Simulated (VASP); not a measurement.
# Ta: structure and properties in VASP, part 3 of 5

How well does PBEsol reproduce what experiment finds for Ta? The cell is relaxed first, and properties follow on it. The start is a cell from a database of measured crystal structures.

VASP 6.6.1; PBEsol; plane waves and PAW (Ta_pv).

Still holding for the runs below: This run has no spin polarisation. Its electron count is odd, so without a moment it is a metal by construction.

So far. Step 4 (Second relaxation): It ends with forces that vanish by symmetry and a pressure of -0.02 GPa. Step 5 (Single point with fields (PBEsol)): In this run the pressure is -1.88 GPa, with stress components up to 1.88 GPa and forces up to 0.000 eV/Å, so either the cell is not fully relaxed at these settings or the loop stopped before the stress settled.

## 6. Bands along the symmetry lines (PBEsol)

The mesh alone shows little of the dispersion and can miss band extrema, so KPOINTS_OPT adds a path through the symmetry points after the self-consistent cycle.

Input file INCAR:

```
SYSTEM = Ta
PREC = Accurate
ENCUT = 400
EDIFF = 1E-06
NELM = 100
ISMEAR = 1
SIGMA = 0.2
LREAL = .FALSE.
ALGO = Normal
GGA = PS
NBANDS = 16
LASPH = .TRUE.
LORBIT = 11
LWAVE = .FALSE.
LCHARG = .FALSE.
KPAR = 2
```

Input file POSCAR:

```
Ta
1.0
   -1.6456617726      1.6456617726      1.6456617726
    1.6456617726     -1.6456617726      1.6456617726
    1.6456617726      1.6456617726     -1.6456617726
Ta
1
Direct
    0.0000000000      0.0000000000      0.0000000000
```

Input file KPOINTS:

```
Automatic mesh
0
Gamma
9 9 9
0 0 0
```

Input file KPOINTS_OPT:

```
Line mode
16
Line-mode
Reciprocal
  0.00000000   0.00000000   0.00000000 GAMMA
  0.50000000  -0.50000000   0.50000000 H

  0.50000000  -0.50000000   0.50000000 H
  0.00000000   0.00000000   0.50000000 N

  0.00000000   0.00000000   0.50000000 N
  0.00000000   0.00000000   0.00000000 GAMMA

  0.00000000   0.00000000   0.00000000 GAMMA
  0.25000000   0.25000000   0.25000000 P

  0.25000000   0.25000000   0.25000000 P
  0.50000000  -0.50000000   0.50000000 H

  0.25000000   0.25000000   0.25000000 P
  0.00000000   0.00000000   0.50000000 N
```

Potentials, in the order of the species: Ta_pv (PBE family, release 64).

Command:

```console
mpirun -np 2 vasp_std
```

Output:

```text
[... set-up lines as in an earlier step ...]
 entering main loop
       N       E                     dE             d eps       ncg     rms          rms(c)
DAV:   1     0.551042564360E+02    0.55104E+02   -0.48225E+03  1144   0.555E+02
DAV:   2    -0.121180725188E+02   -0.67222E+02   -0.64585E+02  1344   0.187E+02
DAV:   3    -0.130455645051E+02   -0.92749E+00   -0.92646E+00  1200   0.212E+01
DAV:   4    -0.130469038271E+02   -0.13393E-02   -0.13393E-02  1440   0.846E-01
DAV:   5    -0.130469074307E+02   -0.36036E-05   -0.36033E-05  1224   0.388E-02    0.140E+01
DAV:   6    -0.126470358137E+02    0.39987E+00   -0.18982E-01  1248   0.445E+00    0.674E+00
DAV:   7    -0.125347615907E+02    0.11227E+00   -0.14071E-01  1320   0.364E+00    0.487E-01
DAV:   8    -0.125330659715E+02    0.16956E-02   -0.42231E-03  1152   0.588E-01    0.223E-01
DAV:   9    -0.125330189461E+02    0.47025E-04   -0.78647E-05  1360   0.954E-02    0.228E-02
DAV:  10    -0.125330140228E+02    0.49234E-05   -0.24499E-06  1216   0.129E-02    0.348E-03
DAV:  11    -0.125330141360E+02   -0.11323E-06   -0.38318E-08   720   0.197E-03
   1 F= -.12533014E+02 E0= -.12530301E+02  d E =-.814076E-02
 Start KPOINTS_OPT (optional k-point list driver)
k-point batch [1-35\96]
       N       E                     dE             ncg
DAV:   1    -0.305709526285E+04   -0.16370E+05     1136
DAV:   2    -0.540707763862E+04   -0.23500E+04     1416
DAV:   3    -0.543871657044E+04   -0.31639E+02     1216
DAV:   4    -0.543877027317E+04   -0.53703E-01     1344
DAV:   5    -0.543877044555E+04   -0.17238E-03     1208
DAV:   6    -0.543877044637E+04   -0.82468E-06     1096
[...]
k-point batch [71-96\96]
       N       E                     dE             ncg
DAV:   1     0.183557598178E+04   -0.14022E+05      848
DAV:   2     0.422923672723E+02   -0.17933E+04     1040
DAV:   3     0.181373754441E+02   -0.24155E+02      864
DAV:   4     0.180996366834E+02   -0.37739E-01     1112
DAV:   5     0.180995260903E+02   -0.11059E-03      864
DAV:   6     0.180995256394E+02   -0.45090E-06      848
```

It took 4.8 s on 2 MPI ranks of Intel Xeon 6975P-C (Granite Rapids), shared host; peak memory 0.23 GiB; 7 s of CPU time.

OUTCAR, selected parts (step 6):

```text
   k-points           NKPTS =     35   k-points in BZ     NKDIM =     35   number of bands    NBANDS=     16

   NELECT =      11.0000    total number of electrons

 E-fermi :   5.4637

 k-point     4 :       0.3333    0.0000    0.0000
  band No.  band energies     occupation
    ...
      2     -27.8674      2.00000
      3     -27.5748      2.00000
      4       0.6537      2.00000
      5       4.2971      2.00000
      6       5.4187      1.37036
      7       9.2065     -0.00000
      8       9.8990      0.00000
      9      10.5811      0.00000
     10      19.2071      0.00000
     11      19.9142      0.00000
    ...

  Total       -0.2096540     -0.2096540     -0.2096540      0.0000000      0.0000000      0.0000000
  in kB      -18.8422139    -18.8422139    -18.8422139      0.0000000      0.0000000      0.0000000
  external PRESSURE =     -18.8422139 kB  Pullay stress =       0.0000000 kB

 POSITION                                       TOTAL-FORCE (eV/Angst)
 -----------------------------------------------------------------------------------
      0.00000      0.00000      0.00000         0.000000     -0.000000      0.000000
 -----------------------------------------------------------------------------------
    total drift:                                0.000000      0.000000      0.000000

  FREE ENERGIE OF THE ION-ELECTRON SYSTEM (eV)
  ---------------------------------------------------
  free  energy   TOTEN  =       -12.5330141360 eV

  energy  without entropy=      -12.5248733767  energy(sigma->0) =      -12.53030055

[... 14 parts as in an earlier step ...]

[... 2 further parts left out ...]
```

Spin-orbit coupling is off here; with elements this heavy it splits and shifts levels by tenths of an eV or more.

This step gave:

```yaml
bands: 16
```

The electronic bands at the labelled points (eV, zero at the Fermi level; # counts the bands kept):

| point | #1 | #2 | #3 | #4 | #5 | #6 |
| --- | --- | --- | --- | --- | --- | --- |
| Γ | -8.03 | 0.67 | 0.67 | 0.67 | 3.97 | 3.97 |
| 0.47 of the way | -4.15 | -0.66 | 1.04 | 1.04 | 2.87 | 5.11 |
| H | -3.93 | -3.93 | 6.88 | 6.88 | 6.88 | 8.70 |
| 0.47 of the way | -3.05 | -2.22 | 1.42 | 1.82 | 7.29 | 8.15 |
| N | -4.49 | -1.64 | 1.60 | 3.86 | 4.90 | 7.86 |
| 0.47 of the way | -5.49 | -0.75 | -0.20 | 3.45 | 3.65 | 4.21 |
| Γ | -8.03 | 0.67 | 0.67 | 0.67 | 3.97 | 3.97 |
| 0.47 of the way | -4.98 | -0.95 | -0.95 | 3.97 | 3.97 | 4.82 |
| P | -1.29 | -1.29 | -1.29 | 5.08 | 5.08 | 7.11 |
| 0.47 of the way | -1.90 | -1.60 | -1.60 | 4.42 | 4.42 | 9.38 |
| H | -3.93 | -3.93 | 6.88 | 6.88 | 6.88 | 8.70 |
| jump to P | -1.29 | -1.29 | -1.29 | 5.08 | 5.08 | 7.11 |
| 0.47 of the way | -2.98 | -1.75 | 0.14 | 4.47 | 5.00 | 9.24 |
| N | -4.49 | -1.64 | 1.60 | 3.86 | 4.90 | 7.86 |

The electronic bands as a text plot (rows in eV, shown from -8.0 to 3.7 only):

```
    3.4 | *    * *          *    ****
    3.0 |     *                          *
    2.5 |  * *          *  *      *
    2.0 |   *   *       * *        *                    *
    1.5 |   *  *         *   *          *                       *
    1.0 | ** **             * *     *  *                       *
    0.5 |****            *     *   ******              *      *
    0.0 |    *             *    ****                         *
   -0.5 |     *           *       *      **           *     *
   -0.9 |                  *    **             * ***       *
   -1.4 |      *            ****           *******  **     **   *
   -1.9 |       *        *                   *       *      ****
   -2.4 |                                         *** *
   -2.9 |       **      **                             *     *
   -3.4 |      *  *   *** *                 *           *     *
   -3.9 |          ****    *                             **    *
   -4.3 |     *             ****           *                    *
   -4.8 |    *                  *
   -5.3 |                        *
   -5.8 |                                 *
   -6.3 |   *                     *      *
   -6.8 |                          *
   -7.3 |  *                            *
   -7.8 |**                         ****
         Γ           H       N        Γ         P        H|P    N
```

At these settings, which differ from those of the relaxation, the cell is under a tension of 1.9 GPa.

## 7. Density of states (PBEsol)

A density of states needs more k-points than a total energy; ISMEAR = -5 takes tetrahedra, and LORBIT projects the states on the PAW spheres. The mesh is finer than in the run before.

Edit INCAR of step 6 so:

```diff
@@ -5,3 +5,3 @@
 NELM = 100
-ISMEAR = 1
+ISMEAR = -5
 SIGMA = 0.2
@@ -16 +16,2 @@
 KPAR = 2
+NEDOS = 2001
```

POSCAR is that of step 6.

Input file KPOINTS:

```
Automatic mesh
0
Gamma
14 14 14
0 0 0
```

Command:

```console
mpirun -np 2 vasp_std
```

Output:

```text
[... set-up lines as in an earlier step ...]
 entering main loop
       N       E                     dE             d eps       ncg     rms          rms(c)
DAV:   1     0.556842017049E+02    0.55684E+02   -0.47405E+03  3384   0.538E+02
DAV:   2    -0.121614708613E+02   -0.67846E+02   -0.65732E+02  4056   0.188E+02
DAV:   3    -0.130551061217E+02   -0.89364E+00   -0.89136E+00  3648   0.204E+01
DAV:   4    -0.130564220856E+02   -0.13160E-02   -0.13156E-02  4256   0.831E-01
DAV:   5    -0.130564254794E+02   -0.33937E-05   -0.33933E-05  3688   0.372E-02    0.141E+01
DAV:   6    -0.126695453928E+02    0.38688E+00   -0.18654E-01  3784   0.438E+00    0.677E+00
DAV:   7    -0.125534488323E+02    0.11610E+00   -0.14449E-01  4000   0.370E+00    0.398E-01
DAV:   8    -0.125516223773E+02    0.18265E-02   -0.32831E-03  3408   0.505E-01    0.116E-01
DAV:   9    -0.125516370289E+02   -0.14652E-04   -0.26410E-05  4224   0.537E-02    0.226E-02
DAV:  10    -0.125516292162E+02    0.78127E-05   -0.10230E-06  3080   0.776E-03    0.180E-03
DAV:  11    -0.125516295560E+02   -0.33983E-06   -0.33034E-08  1976   0.146E-03
   1 F= -.12551630E+02 E0= -.12551630E+02  d E =0.000000E+00
 -----------------------------------------------------------------------------
|                                                                             |
|           W    W    AA    RRRRR   N    N  II  N    N   GGGG   !!!           |
|           W    W   A  A   R    R  NN   N  II  NN   N  G    G  !!!           |
|           W    W  A    A  R    R  N N  N  II  N N  N  G       !!!           |
|           W WW W  AAAAAA  RRRRR   N  N N  II  N  N N  G  GGG   !            |
|           WW  WW  A    A  R   R   N   NN  II  N   NN  G    G                |
|           W    W  A    A  R    R  N    N  II  N    N   GGGG   !!!           |
|                                                                             |
|     Tetrahedron method does not include variations of the Fermi             |
|     occupations, so forces and stress will be inaccurate. We suggest        |
|     using a different smearing scheme ISMEAR = 1 or 2 for metals in         |
|     relaxations.                                                            |
|                                                                             |
 -----------------------------------------------------------------------------
```

The job ended after 6.8 s (2 MPI ranks; peak memory 0.26 GiB; 10 s of CPU time).

From OUTCAR (step 7):

```text
   k-points           NKPTS =    104   k-points in BZ     NKDIM =    104   number of bands    NBANDS=     16

   NELECT =      11.0000    total number of electrons

 E-fermi :   5.3899

 k-point     1 :       0.0000    0.0000    0.0000
  band No.  band energies     occupation
      1     -27.5843      2.00000
      2     -27.5843      2.00000
      3     -27.5843      2.00000
      4      -2.5649      2.00000
      5       6.1215      0.00000
      6       6.1215      0.00000
      7       6.1215      0.00000
      8       9.4292      0.00000
      9       9.4292      0.00000
    ...

  Total       -0.1853282     -0.1853282     -0.1853282      0.0000000      0.0000000      0.0000000
  in kB      -16.6559888    -16.6559888    -16.6559888      0.0000000      0.0000000      0.0000000
  external PRESSURE =     -16.6559888 kB  Pullay stress =       0.0000000 kB

 POSITION                                       TOTAL-FORCE (eV/Angst)
 -----------------------------------------------------------------------------------
      0.00000      0.00000      0.00000        -0.000000      0.000000     -0.000000
 -----------------------------------------------------------------------------------
    total drift:                                0.000000      0.000000      0.000000

  FREE ENERGIE OF THE ION-ELECTRON SYSTEM (eV)
  ---------------------------------------------------
  free  energy   TOTEN  =       -12.5516295560 eV

  energy  without entropy=      -12.5516295560  energy(sigma->0) =      -12.55162956

[... 6 parts as in an earlier step ...]

[... 10 further parts left out ...]
```

With tetrahedra the forces and stress of a metal are not exact derivatives of the energy.

Numbers from this step:

| Property | Result |
| --- | --- |
| irreducible k-points | 104 |
| free energy (TOTEN) | -12.55 eV |
| Fermi energy | 5.390 eV |
| pressure | -1.666 GPa |
| DOS at the Fermi level | 1.429 states/eV/cell |

The density of states has structure finer than the step of the table below, so its rows give means over 1 eV, whole bins alone (the curve runs from -12.0 to 7.95 eV). Peaks (eV: height): total -2.9: 1.24, -1.5: 2.77, -0.2: 2.12, 5.0: 3.24; Ta d -2.9: 0.577, -1.5: 1.71, -0.2: 1.16, 5.0: 2.75; Ta p -2.8: 0.0588, -1.5: 0.149, -0.2: 0.187, 5.1: 0.0624; Ta s -4.2: 0.137, -0.2: 0.0268, 5.1: 0.061.

States under -12.0 eV and over 7.9 eV are left out. Density of states against energy, zero at the Fermi level; means over each step; values in states/eV/cell:

| energy (eV) | total | Ta d | Ta p | Ta s |
| --- | --- | --- | --- | --- |
| -9 | 0 | 0 | 0 | 0 |
| -8 | 0.00868 | 0 | 9.5e-5 | 0.00370 |
| -7 | 0.0624 | 4.9e-4 | 0.00199 | 0.0252 |
| -6 | 0.115 | 0.00393 | 0.00635 | 0.0421 |
| -5 | 0.217 | 0.0243 | 0.0143 | 0.0658 |
| -4 | 0.636 | 0.202 | 0.0290 | 0.118 |
| -3 | 0.960 | 0.435 | 0.0437 | 0.0830 |
| -2 | 0.549 | 0.306 | 0.0299 | 0.0101 |
| -1 | 1.58 | 0.954 | 0.0917 | 0.00955 |
| 0 | 1.42 | 0.799 | 0.123 | 0.0159 |
| 1 | 0.361 | 0.196 | 0.0380 | 0.00463 |
| 2 | 0.512 | 0.360 | 0.0167 | 0.00846 |
| 3 | 0.906 | 0.676 | 0.0222 | 0.0120 |
| 4 | 1.10 | 0.886 | 0.0175 | 0.0115 |
| 5 | 1.72 | 1.41 | 0.0400 | 0.0367 |
| 6 | 0.535 | 0.385 | 0.0374 | 0.0161 |
| 7 | 0.360 | 0.262 | 0.0279 | 0.00940 |

The finer mesh and the other smearing move the Fermi level by -0.07 eV from the 9×9×9 run, one measure of the sampling error in the zero of the bands above. Of the states within 0.3 eV of the Fermi level, the largest shares in the PAW spheres are Ta d 56 % and Ta p 9 %. The rest lies in smaller channels or between the spheres.

## 8. Volume scan with PBEsol, volume scale 0.94

An equation of state needs energies on both sides of the minimum, all on one mesh and cutoff.

Input file INCAR:

```
SYSTEM = Ta
PREC = Accurate
ENCUT = 400
EDIFF = 1E-06
NELM = 100
ISMEAR = 1
SIGMA = 0.2
LREAL = .FALSE.
ALGO = Normal
GGA = PS
NBANDS = 11
LASPH = .TRUE.
LORBIT = 11
LWAVE = .FALSE.
LCHARG = .FALSE.
KPAR = 2
ISIF = 2
```

Input file POSCAR:

```
Ta
1.0
   -1.6120674121      1.6120674121      1.6120674121
    1.6120674121     -1.6120674121      1.6120674121
    1.6120674121      1.6120674121     -1.6120674121
Ta
1
Direct
    0.0000000000      0.0000000000      0.0000000000
```

Input file KPOINTS:

```
Automatic mesh
0
Gamma
9 9 9
0 0 0
```

Command:

```console
mpirun -np 2 vasp_std
```

Output:

```text
[... set-up lines as in an earlier step ...]
 entering main loop
       N       E                     dE             d eps       ncg     rms          rms(c)
DAV:   1     0.451497799296E+02    0.45150E+02   -0.54643E+03   778   0.802E+02
DAV:   2    -0.123005861288E+02   -0.57450E+02   -0.56094E+02   838   0.218E+02
DAV:   3    -0.129512292945E+02   -0.65064E+00   -0.64846E+00   917   0.237E+01
DAV:   4    -0.129529971197E+02   -0.17678E-02   -0.17677E-02   854   0.134E+00
DAV:   5    -0.129530028962E+02   -0.57765E-05   -0.57772E-05   889   0.742E-02    0.157E+01
DAV:   6    -0.126086000267E+02    0.34440E+00   -0.29168E-01   887   0.597E+00    0.790E+00
DAV:   7    -0.125051774580E+02    0.10342E+00   -0.23974E-01   875   0.510E+00    0.515E-01
DAV:   8    -0.125036758824E+02    0.15016E-02   -0.51974E-03   880   0.669E-01    0.460E-02
DAV:   9    -0.125036877013E+02   -0.11819E-04   -0.34577E-05   889   0.496E-02    0.180E-02
DAV:  10    -0.125036847141E+02    0.29872E-05   -0.33046E-06   864   0.220E-02    0.477E-03
DAV:  11    -0.125036847219E+02   -0.77814E-08   -0.24634E-07   496   0.559E-03
   1 F= -.12503685E+02 E0= -.12503669E+02  d E =-.477974E-04
```

Wall time 2 s (2 MPI ranks); peak memory 0.21 GiB.

OUTCAR, selected parts (step 8):

```text
   ENCUT  =  400.0 eV  29.40 Ry    5.42 a.u.   4.55  4.55  4.55*2*pi/ulx,y,z

   NELECT =      11.0000    total number of electrons

 E-fermi :   5.9757

 k-point     1 :       0.0000    0.0000    0.0000
  band No.  band energies     occupation
      1     -26.7919      2.00000
      2     -26.7919      2.00000
      3     -26.7919      2.00000
      4      -2.2858      2.00000
      5       6.6430     -0.00003
      6       6.6430     -0.00003
      7       6.6430     -0.00003
      8      10.1737      0.00000
      9      10.1737      0.00000
    ...

  Total        1.1770185      1.1770185      1.1770185      0.0000000      0.0000000     -0.0000000
  in kB      112.5341388    112.5341388    112.5341388      0.0000000      0.0000000     -0.0000000
  external PRESSURE =     112.5341388 kB  Pullay stress =       0.0000000 kB

 POSITION                                       TOTAL-FORCE (eV/Angst)
 -----------------------------------------------------------------------------------
      0.00000      0.00000      0.00000         0.000000     -0.000000     -0.000000
 -----------------------------------------------------------------------------------
    total drift:                                0.000000      0.000000      0.000000

  FREE ENERGIE OF THE ION-ELECTRON SYSTEM (eV)
  ---------------------------------------------------
  free  energy   TOTEN  =       -12.5036847219 eV

  energy  without entropy=      -12.5036369245  energy(sigma->0) =      -12.50366879

[... 3 parts as in an earlier step ...]

[... 13 further parts left out ...]
```

The scan keeps the cell's shape and the fractional positions fixed.

Numbers from this step:

| Property | Result |
| --- | --- |
| bands | 11 |
| irreducible k-points | 35 |
| free energy (TOTEN) | -12.50 eV |
| Fermi energy | 5.976 eV |
| pressure | 11.25 GPa |

The pressure here is 11.25 GPa.

## 9. Volume scan with PBEsol, volume scale 0.96

INCAR is that of step 8.

Input file POSCAR:

```
Ta
1.0
   -1.6234203735      1.6234203735      1.6234203735
    1.6234203735     -1.6234203735      1.6234203735
    1.6234203735      1.6234203735     -1.6234203735
Ta
1
Direct
    0.0000000000      0.0000000000      0.0000000000
```

KPOINTS is that of step 8.

Command:

```console
mpirun -np 2 vasp_std
```

Output:

```text
[... set-up lines as in an earlier step ...]
 entering main loop
       N       E                     dE             d eps       ncg     rms          rms(c)
DAV:   1     0.492610296695E+02    0.49261E+02   -0.54134E+03   770   0.787E+02
DAV:   2    -0.121570478655E+02   -0.61418E+02   -0.60109E+02   850   0.225E+02
DAV:   3    -0.129907414180E+02   -0.83369E+00   -0.82812E+00   914   0.256E+01
DAV:   4    -0.129932965746E+02   -0.25552E-02   -0.25546E-02   873   0.157E+00
DAV:   5    -0.129933061310E+02   -0.95563E-05   -0.95567E-05   950   0.851E-02    0.151E+01
DAV:   6    -0.126301292534E+02    0.36318E+00   -0.30482E-01   863   0.615E+00    0.753E+00
DAV:   7    -0.125244429579E+02    0.10569E+00   -0.25395E-01   902   0.520E+00    0.512E-01
DAV:   8    -0.125233777224E+02    0.10652E-02   -0.10218E-02   837   0.816E-01    0.522E-02
DAV:   9    -0.125233612588E+02    0.16464E-04   -0.56416E-05   890   0.878E-02    0.201E-02
DAV:  10    -0.125233580832E+02    0.31756E-05   -0.22074E-06   785   0.161E-02    0.269E-03
DAV:  11    -0.125233579564E+02    0.12680E-06   -0.54121E-08   499   0.266E-03
   1 F= -.12523358E+02 E0= -.12522382E+02  d E =-.292661E-02
```

It took 2.2 s on 2 MPI ranks; peak memory 0.22 GiB.

From OUTCAR (step 9):

```text
   ENCUT  =  400.0 eV  29.40 Ry    5.42 a.u.   4.59  4.59  4.59*2*pi/ulx,y,z

   NELECT =      11.0000    total number of electrons

 E-fermi :   5.8039

 k-point     1 :       0.0000    0.0000    0.0000
  band No.  band energies     occupation
      1     -27.0566      2.00000
      2     -27.0566      2.00000
      3     -27.0566      2.00000
      4      -2.3851      2.00000
      5       6.4685     -0.00003
      6       6.4685     -0.00003
      7       6.4685     -0.00003
      8       9.9214      0.00000
      9       9.9214      0.00000
    ...

  Total        0.6765479      0.6765479      0.6765479     -0.0000000      0.0000000     -0.0000000
  in kB       63.3368045     63.3368045     63.3368045     -0.0000000      0.0000000     -0.0000000
  external PRESSURE =      63.3368045 kB  Pullay stress =       0.0000000 kB

  FREE ENERGIE OF THE ION-ELECTRON SYSTEM (eV)
  ---------------------------------------------------
  free  energy   TOTEN  =       -12.5233579564 eV

  energy  without entropy=      -12.5204313435  energy(sigma->0) =      -12.52238242

[... 5 parts as in an earlier step ...]

[... 12 further parts left out ...]
```

This step gave:

- free energy (TOTEN): -12.52 eV
- energy at zero smearing: -12.52 eV
- Fermi energy: 5.804 eV
- pressure: 6.334 GPa

The pressure falls from 11.25 to 6.33 GPa.

The run ends at a pressure of 6.33 GPa.

(Continued in part 4 of 5.)

[Lines on the potential files, build, host, timing and source positions are cut from VASP's logs without a mark.]

[Logs are printed without paths, hosts, clocks, repeated set-up lines and the standing remarks that a program may print on its own settings, such as how far it seeks lower states.]

[Hosts, paths, dates, database ids (printed as entryN), source tags and the programs' standing remarks are cut or masked in the printed files.]

[A measured line is paired with the nearest computed mode of its activity, which favours agreement.]

[In band tables of VASP the shares of atoms and orbitals are scaled to a sum of 1 inside the atoms' spheres.]
